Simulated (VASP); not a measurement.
What does r2SCAN meta-GGA, VASP's PBE PAW potentials (set 64) run with VASP 6.6.1 give for SrVO₃ (cubic perovskite)?

space group: Pm-3m (221)
cell: a = b = c = 3.833 Å, α = β = γ = 90.00°
volume per atom: 11.27 Å³/atom
band gap (over mesh and band path): none (metal, semimetal or under 0.01 eV)
band gap with spin-orbit coupling: none (metallic)
density: 5.50 g/cm³
Measured: a 3.842 Å (computed value off by -0.2 %), as given by Samuel D. Marks et al., Physical Review Materials (2021), arXiv:2103.05797. The calculation is for a static lattice, while the measured a holds thermal and zero-point effects, which are part of the difference.

The compound is SrVO3 in the cubic perovskite structure. It was relaxed first. Symmetry was kept, so distortions that lower it aren't found. The run is not spin-polarised, so no magnetic state was tried. The electron count is odd and the run is not spin-polarised, which forces a metal.
